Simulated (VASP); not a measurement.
# MgCu4Sn (F-43m) in VASP: relaxation of cell and atoms with PBEsol

Aim: the relaxation of cell and atoms of MgCu4Sn with PBEsol.

Program: VASP 6.6.1. These are calculated values, not measurements. Logs are shortened: lines on timing, memory, paths and dates and some standing lists are left out, and cuts for length are marked.

### 1 The cell of the first run

It takes space group F-43m (No. 216, cubic). The conventional cell has a = 7.042 Å, b = 7.042 Å, c = 7.042 Å, α = 90.00°, β = 90.00°, γ = 90.00°. Mg (site symmetry -43m) has 12 Cu at 2.92 Å and 4 Sn at 3.05 Å within 3.8 Å. Within 3.3 Å of Cu (site symmetry 3m) lie 6 Cu at 2.49 Å and 3 Mg at 2.92 Å and 3 Sn at 2.92 Å. Sn (site symmetry -43m) has 12 Cu at 2.92 Å and 4 Mg at 3.05 Å within 3.8 Å.

### 2 Relaxation of cell and atoms, PBEsol

The input, INCAR:

```
ALGO     = Fast           # electronic algorithm
EDIFF    = 1E-7           # SCF threshold, eV
EDIFFG   = -0.005         # ionic threshold
ENCUT    = 600            # plane-wave cutoff, eV
GGA      = PS             # functional
IBRION   = 2              # ionic algorithm
ISIF     = 3              # what is computed and relaxed
ISMEAR   = 0              # smearing method
LASPH    = True           # aspherical terms in the spheres
LCHARG   = False          # write CHGCAR
LREAL    = False          # projectors in reciprocal space
LWAVE    = False          # write WAVECAR
NELM     = 80             # most SCF steps
NSW      = 100            # ionic steps
PREC     = Accurate       # precision mode
SIGMA    = 0.1            # smearing width, eV
```

The input, KPOINTS:

```
k-points
0
Gamma
  10 10 10
```

The input, POSCAR:

```
MgCu4Sn
1.0
    0.0000000000      3.5210000000      3.5210000000
    3.5210000000      0.0000000000      3.5210000000
    3.5210000000      3.5210000000      0.0000000000
Mg Cu Sn
1 4 1
Direct
    0.7500000000      0.7500000000      0.7500000000
    0.3750000000      0.8750000000      0.3750000000
    0.3750000000      0.3750000000      0.8750000000
    0.3750000000      0.3750000000      0.3750000000
    0.8750000000      0.3750000000      0.3750000000
    0.0000000000      0.0000000000      0.0000000000
```

Potentials or basis: VASP PAW PBE potentials, release 64 (Mg, Cu, Sn_d).

On the command line:

```console
$ cat potpaw_PBE.64/Mg/POTCAR potpaw_PBE.64/Cu/POTCAR potpaw_PBE.64/Sn_d/POTCAR > POTCAR
$ mpirun -np 1 vasp_std > vasp.out
```

OUTCAR:

```text
EDIFF = 1E-7
   EDIFFG = -0.005
   ENCUT = 600
   GGA = PS
   IBRION = 2
   ISIF = 3
   ISMEAR = 0
   LASPH = True
   LREAL = False
   NELM = 80
   NSW = 100
   PREC = Accurate

 ion  position               nearest neighbor table
   1  0.750  0.750  0.750-   2 2.92   3 2.92   5 2.92   3 2.92   4 2.92   5 2.92   2 2.92   4 2.92
                             5 2.92   2 2.92   3 2.92   4 2.92   6 3.05   6 3.05   6 3.05   6 3.05
   2  0.375  0.875  0.375-   4 2.49   3 2.49   3 2.49   4 2.49   5 2.49   5 2.49   6 2.92   1 2.92
                             1 2.92   6 2.92   1 2.92   6 2.92
   3  0.375  0.375  0.875-   4 2.49   2 2.49   4 2.49   5 2.49   2 2.49   5 2.49   6 2.92   1 2.92
                             1 2.92   6 2.92   1 2.92   6 2.92
   4  0.375  0.375  0.375-   2 2.49   3 2.49   5 2.49   3 2.49   2 2.49   5 2.49   1 2.92   6 2.92
                             1 2.92   6 2.92   1 2.92   6 2.92
   5  0.875  0.375  0.375-   4 2.49   3 2.49   2 2.49   2 2.49   3 2.49   4 2.49   6 2.92   1 2.92
                             6 2.92   1 2.92   6 2.92   1 2.92
   6  0.000  0.000  0.000-   2 2.92   3 2.92   5 2.92   2 2.92   4 2.92   5 2.92   3 2.92   4 2.92
                             5 2.92   2 2.92   3 2.92   4 2.92   1 3.05   1 3.05   1 3.05   1 3.05

  LATTYP: Found a face centered cubic cell.
 ALAT       =     7.0420000000

  Lattice vectors:

 A1 = (   0.0000000000,   3.5210000000,   3.5210000000)
 A2 = (   3.5210000000,   0.0000000000,   3.5210000000)
 A3 = (   3.5210000000,   3.5210000000,   0.0000000000)

Analysis of symmetry for initial positions (statically):
=====================================================================
 Subroutine PRICEL returns:
 Original cell was already a primitive cell.

 Routine SETGRP: Setting up the symmetry group for a
 face centered cubic supercell.

 Subroutine GETGRP returns: Found 24 space group operations
 (whereof 24 operations were pure point group operations)
 out of a pool of 48 trial point group operations.

The static configuration has the point symmetry T_d .

Analysis of symmetry for dynamics (positions and initial velocities):
=====================================================================
 Subroutine PRICEL returns:
 Original cell was already a primitive cell.

 Routine SETGRP: Setting up the symmetry group for a
 face centered cubic supercell.

 Subroutine GETGRP returns: Found 24 space group operations
 (whereof 24 operations were pure point group operations)
 out of a pool of 48 trial point group operations.

The dynamic configuration has the point symmetry T_d .

 Subroutine INISYM returns: Found 24 space group operations
 (whereof 24 operations are pure point group operations),
 and found     1 'primitive' translations

----------------------------------------------------------------------------------------

                                     Primitive cell

  volume of cell :      87.3028

  direct lattice vectors                    reciprocal lattice vectors
     0.000000000  3.521000000  3.521000000    -0.142005112  0.142005112  0.142005112
     3.521000000  0.000000000  3.521000000     0.142005112 -0.142005112  0.142005112
     3.521000000  3.521000000  0.000000000     0.142005112  0.142005112 -0.142005112

  length of vectors
     4.979445953  4.979445953  4.979445953     0.245960069  0.245960069  0.245960069

  position of ions in fractional coordinates (direct lattice)
     0.750000000  0.750000000  0.750000000
     0.375000000  0.875000000  0.375000000
     0.375000000  0.375000000  0.875000000
     0.375000000  0.375000000  0.375000000
     0.875000000  0.375000000  0.375000000
     0.000000000  0.000000000  0.000000000

  ion indices of the primitive-cell ions
   primitive index   ion index
                 1           1
                 2           2
                 3           3
                 4           4
                 5           5
                 6           6

----------------------------------------------------------------------------------------

 KPOINTS: k-points

Automatic generation of k-mesh.
 Grid dimensions read from file:
 generate k-points for:   10   10   10

 Generating k-lattice:

  Cartesian coordinates                     Fractional coordinates (reciprocal lattice)
    -0.014200511  0.014200511  0.014200511     0.100000000  0.000000000  0.000000000
     0.014200511 -0.014200511  0.014200511     0.000000000  0.100000000  0.000000000
     0.014200511  0.014200511 -0.014200511     0.000000000  0.000000000  0.100000000

  Length of vectors
     0.024596007  0.024596007  0.024596007

  Shift w.r.t. Gamma in fractional coordinates (k-lattice)
     0.000000000  0.000000000  0.000000000

 Subroutine IBZKPT returns following result:
 ===========================================

 Found     47 irreducible k-points:

 Following reciprocal coordinates:
            Coordinates               Weight
  0.000000  0.000000  0.000000      1.000000
  0.100000  0.000000  0.000000      8.000000
  0.200000  0.000000  0.000000      8.000000
  0.300000  0.000000  0.000000      8.000000
  0.400000  0.000000  0.000000      8.000000
  0.500000  0.000000  0.000000      4.000000
[... 16 lines left out ...]
  0.300000  0.300000  0.000000      6.000000
  0.400000  0.300000  0.000000     24.000000
 [... further k-points ...]
   k-points           NKPTS =     47   k-points in BZ     NKDIM =     47   number of bands    NBANDS=     36
   number of dos      NEDOS =    301   number of ions     NIONS =      6
   total plane-waves  NPLWV =  64000
   dimension x,y,z NGX =    40 NGY =   40 NGZ =   40
   dimension x,y,z NGXF=    80 NGYF=   80 NGZF=   80
   ions per type =               1   4   1
   NGX,Y,Z   is equivalent  to a cutoff of  13.35, 13.35, 13.35 a.u.
   NGXF,Y,Z  is equivalent  to a cutoff of  26.71, 26.71, 26.71 a.u.
 SYSTEM =  unknown system
   PREC   = accura    normal or accurate (medium, high low for compatibility)
   ISTART =      0    job   : 0-new  1-cont  2-samecut
   ICHARG =      2    charge: 1-file 2-atom 10-const
   ISPIN  =      1    spin polarized calculation?
   LNONCOLLINEAR =      F non collinear calculations
   LSORBIT =      F    spin-orbit coupling
   LASPH  =      T    aspherical Exc in radial PAW
   ENCUT  =  600.0 eV  44.10 Ry    6.64 a.u.   9.95  9.95  9.95*2*pi/ulx,y,z
   NELM   =     80;   NELMIN=  2; NELMDL= -5     # of ELM steps
   EDIFF  = 0.1E-06   stopping-criterion for ELM
   LREAL  =      F    real-space projection
   EDIFFG = -.5E-02   stopping-criterion for IOM
   NSW    =    100    number of steps for IOM
   IBRION =      2    ionic relax: 0-MD 1-quasi-New 2-CG
   NFREE  =      1    steps in history (QN), initial steepest desc. (CG)
   ISIF   =      3    stress and relaxation
   ISYM   =      2    0-nonsym 1-usesym 2-fastsym
   POTIM  = 0.5000    time-step for ionic-motion
   TEBEG  =    0.0;   TEEND  =   0.0 temperature during run
   PSTRESS=    0.0 pullay stress
   NELECT =      60.0000    total number of electrons
   NUPDOWN=      -1.0000    fix difference up-down
   EMIN   =  10.00;   EMAX   =-10.00  energy-range for DOS
   EFERMI =   0.00;   METHOD = LEGACY
   ISMEAR =     0;   SIGMA  =   0.10  broadening in eV -4-tet -1-fermi 0-gaus
   EFERMI_NEDOS =   21; number of points for ismear=-14 and -15
   IALGO  =     68    algorithm
   IMIX   =      4    mixing-type and parameters
     AMIX     =   0.40;   BMIX     =  1.00
     AMIX_MAG =   1.60;   BMIX_MAG =  1.00
  volume/ion in A,a.u.               =      14.55        98.19
  Fermi-wavevector in a.u.,A,eV,Ry     =   1.444716  2.730118 28.398149  2.087205
  Thomas-Fermi vector in A             =   2.562980
   LORBIT       =      0    0 simple, 1 ext, 2 COOP (PROOUT), +10 PAW based schemes
   GGA     = PS    functional components
   LHFCALC =     F    Hartree Fock is set to
   AEXX    =    0.0000 exact exchange contribution
   IVDW    =     0    specifies the selected vdW correction
   LEPSILON=     F    determine dielectric tensor
   LRPA    =     F    only Hartree local field effects (RPA)
 conjugate gradient relaxation of ions
 non-spin polarized calculation
 RMM-DIIS sequential band-by-band and
 Gauss-broadening in eV      SIGMA  =   0.10
  energy-cutoff  :      600.00
  volume of cell :       87.30
 maximum number of plane-waves:      2934
   NGX = 19   NGY = 19   NGZ = 19

--------------------------------------- Ionic step        1  -------------------------------------------

 number of electron      59.9999998 magnetization

 Free energy of the ion-electron system (eV)
  ---------------------------------------------------
  ext. energy  EPLUGINS =         0.00000000
  ---------------------------------------------------
  free energy    TOTEN  =       -24.07561899 eV

  energy without entropy =      -24.07131440  energy(sigma->0) =      -24.07346670

------------------------ aborting loop because EDIFF is reached ----------------------------------------

  FORCE on cell =-STRESS in cart. coord.  units (eV):
  Direction    XX          YY          ZZ          XY          YZ          ZX
  --------------------------------------------------------------------------------------
  -------------------------------------------------------------------------------------
  Total       -1.7324886     -1.7324886     -1.7324886      0.0000000      0.0000000      0.0000000
  in kB      -31.7945666    -31.7945666    -31.7945666      0.0000000      0.0000000      0.0000000
  external PRESSURE =     -31.7945666 kB  Pullay stress =       0.0000000 kB
[... 101 lines left out ...]
  FREE ENERGIE OF THE ION-ELECTRON SYSTEM (eV)
  ---------------------------------------------------
  free  energy   TOTEN  =       -24.1033088515 eV

  energy  without entropy=      -24.0991628838  energy(sigma->0) =      -24.10123587

[... ionic steps 4 to 7 ...]

--------------------------------------- Ionic step        8  -------------------------------------------

 number of electron      59.9999950 magnetization

------------------------ aborting loop because EDIFF is reached ----------------------------------------
[... 75 lines left out ...]
--------------------------------------- Ionic step       10  -------------------------------------------

 number of electron      59.9999950 magnetization

 Free energy of the ion-electron system (eV)
  ---------------------------------------------------
  ext. energy  EPLUGINS =         0.00000000
  ---------------------------------------------------
  free energy    TOTEN  =       -24.10339473 eV

  energy without entropy =      -24.09926091  energy(sigma->0) =      -24.10132782

 E-fermi :   7.7708     XC(G=0): -11.9815

 val. band max:        7.7458184339   @ k =  -0.2000   0.3000   0.1000
 cond. band min:       7.7877562916   @ k =  -0.4000   0.5000   0.1000
 fundamental gap:      0.0419378577
 Fermi energy:         7.7708030637

 k-point     1 :       0.0000    0.0000    0.0000
  band No.  band energies     occupation
      1     -13.4840      2.00000
      2     -13.4840      2.00000
      3     -13.4840      2.00000
      4     -13.4759      2.00000
      5     -13.4759      2.00000
      6      -2.7311      2.00000
[... 925 lines left out ...]
     35      13.7266      0.00000
     36      13.8328      0.00000

 [... further k-points ...]

------------------------ aborting loop because EDIFF is reached ----------------------------------------

  FORCE on cell =-STRESS in cart. coord.  units (eV):
  Direction    XX          YY          ZZ          XY          YZ          ZX
  --------------------------------------------------------------------------------------
  -------------------------------------------------------------------------------------
  Total        0.0166344      0.0166344      0.0166344      0.0000000      0.0000000      0.0000000
  in kB        0.3145561      0.3145561      0.3145561      0.0000000      0.0000000      0.0000000
  external PRESSURE =       0.3145561 kB  Pullay stress =       0.0000000 kB
[... 21 lines left out ...]
  FREE ENERGIE OF THE ION-ELECTRON SYSTEM (eV)
  ---------------------------------------------------
  free  energy   TOTEN  =       -24.1033947302 eV

  energy  without entropy=      -24.0992609069  energy(sigma->0) =      -24.10132782

 reached required accuracy - stopping structural energy minimisation
```

Run time: 30 min. Hardware: 1 thread of Intel Xeon Platinum 8488C (Sapphire Rapids), shared host; peak memory 0.38 GiB.

Results:

- Free energy: -24.1034 eV
- Relaxed volume: 14.12 Å³/atom
- Relaxed cell: a = 4.930 Å, b = 4.930 Å, c = 4.930 Å, α = 60.00°, β = 60.00°, γ = 60.00°
- Space group after relaxing (to 0.1 Å): F-43m (No. 216)
- Energy gained by relaxing: 4.6 meV/atom
- Ionic steps: 10
- Pressure after relaxing: 0.0 GPa
- Band gap on the k mesh: zero (bands 30 and 31 overlap by 1.20 eV)

Step by step:
| step | energy change (eV) | largest force (eV/Å) | pressure (GPa) | volume (Å³) |
| --- | --- | --- | --- | --- |
| 1 | 0.0000 | 0.1115 | -3.18 | 87.30 |
| 2 | -0.0232 | 0.0065 | 1.42 | 83.70 |
| 3 | -0.0277 | 0.0307 | 0.01 | 84.70 |
| 4 | -0.0277 | 0.0283 | 0.16 | 84.64 |
| 5 | -0.0278 | 0.0006 | -0.10 | 84.80 |
| 6 | -0.0278 | 0.0092 | 0.01 | 84.75 |
| 7 | -0.0278 | 0.0051 | -0.08 | 84.77 |
| 8 | -0.0278 | 0.0077 | -0.08 | 84.76 |
| 9 | -0.0278 | 0.0083 | -0.04 | 84.76 |
| 10 | -0.0278 | 0.0024 | 0.03 | 84.73 |

Final structure:
```
Mg Cu Sn
1.0
     0.00000    3.48602    3.48602
     3.48602    0.00000    3.48602
     3.48602    3.48602    0.00000
Mg Cu Sn
1 4 1
Direct
  0.75000 0.75000 0.75000
  0.37544 0.87369 0.37544
  0.37544 0.37544 0.87369
  0.37544 0.37544 0.37544
  0.87369 0.37544 0.37544
  0.00000 0.00000 0.00000
```

Levels at points of the mesh, in eV from the Fermi level:
```
           k point  band 26  band 27  band 28  band 29  band 30  band 31  band 32  band 33  band 34  band 35
(0.00, 0.00, 0.00)    -1.53    -1.29    -0.94    -0.94    -0.94     0.87     2.09     2.09     2.09     2.81
(0.50, 0.00, 0.00)    -2.26    -1.53    -0.84    -0.80    -0.80     0.86     1.39     1.39     5.48     5.48
(0.50, 0.50, 0.00)    -2.28    -2.27    -1.95    -0.95    -0.95    -0.81     6.07     6.17     6.17     6.44
```

Caveat: the PAW data sets were made with another functional, which shifts forces and pressure a little; spin-orbit coupling is left out, which moves the levels of the heavy elements.

The gap in the log of VASP goes by the Fermi energy; the results here count the filled bands.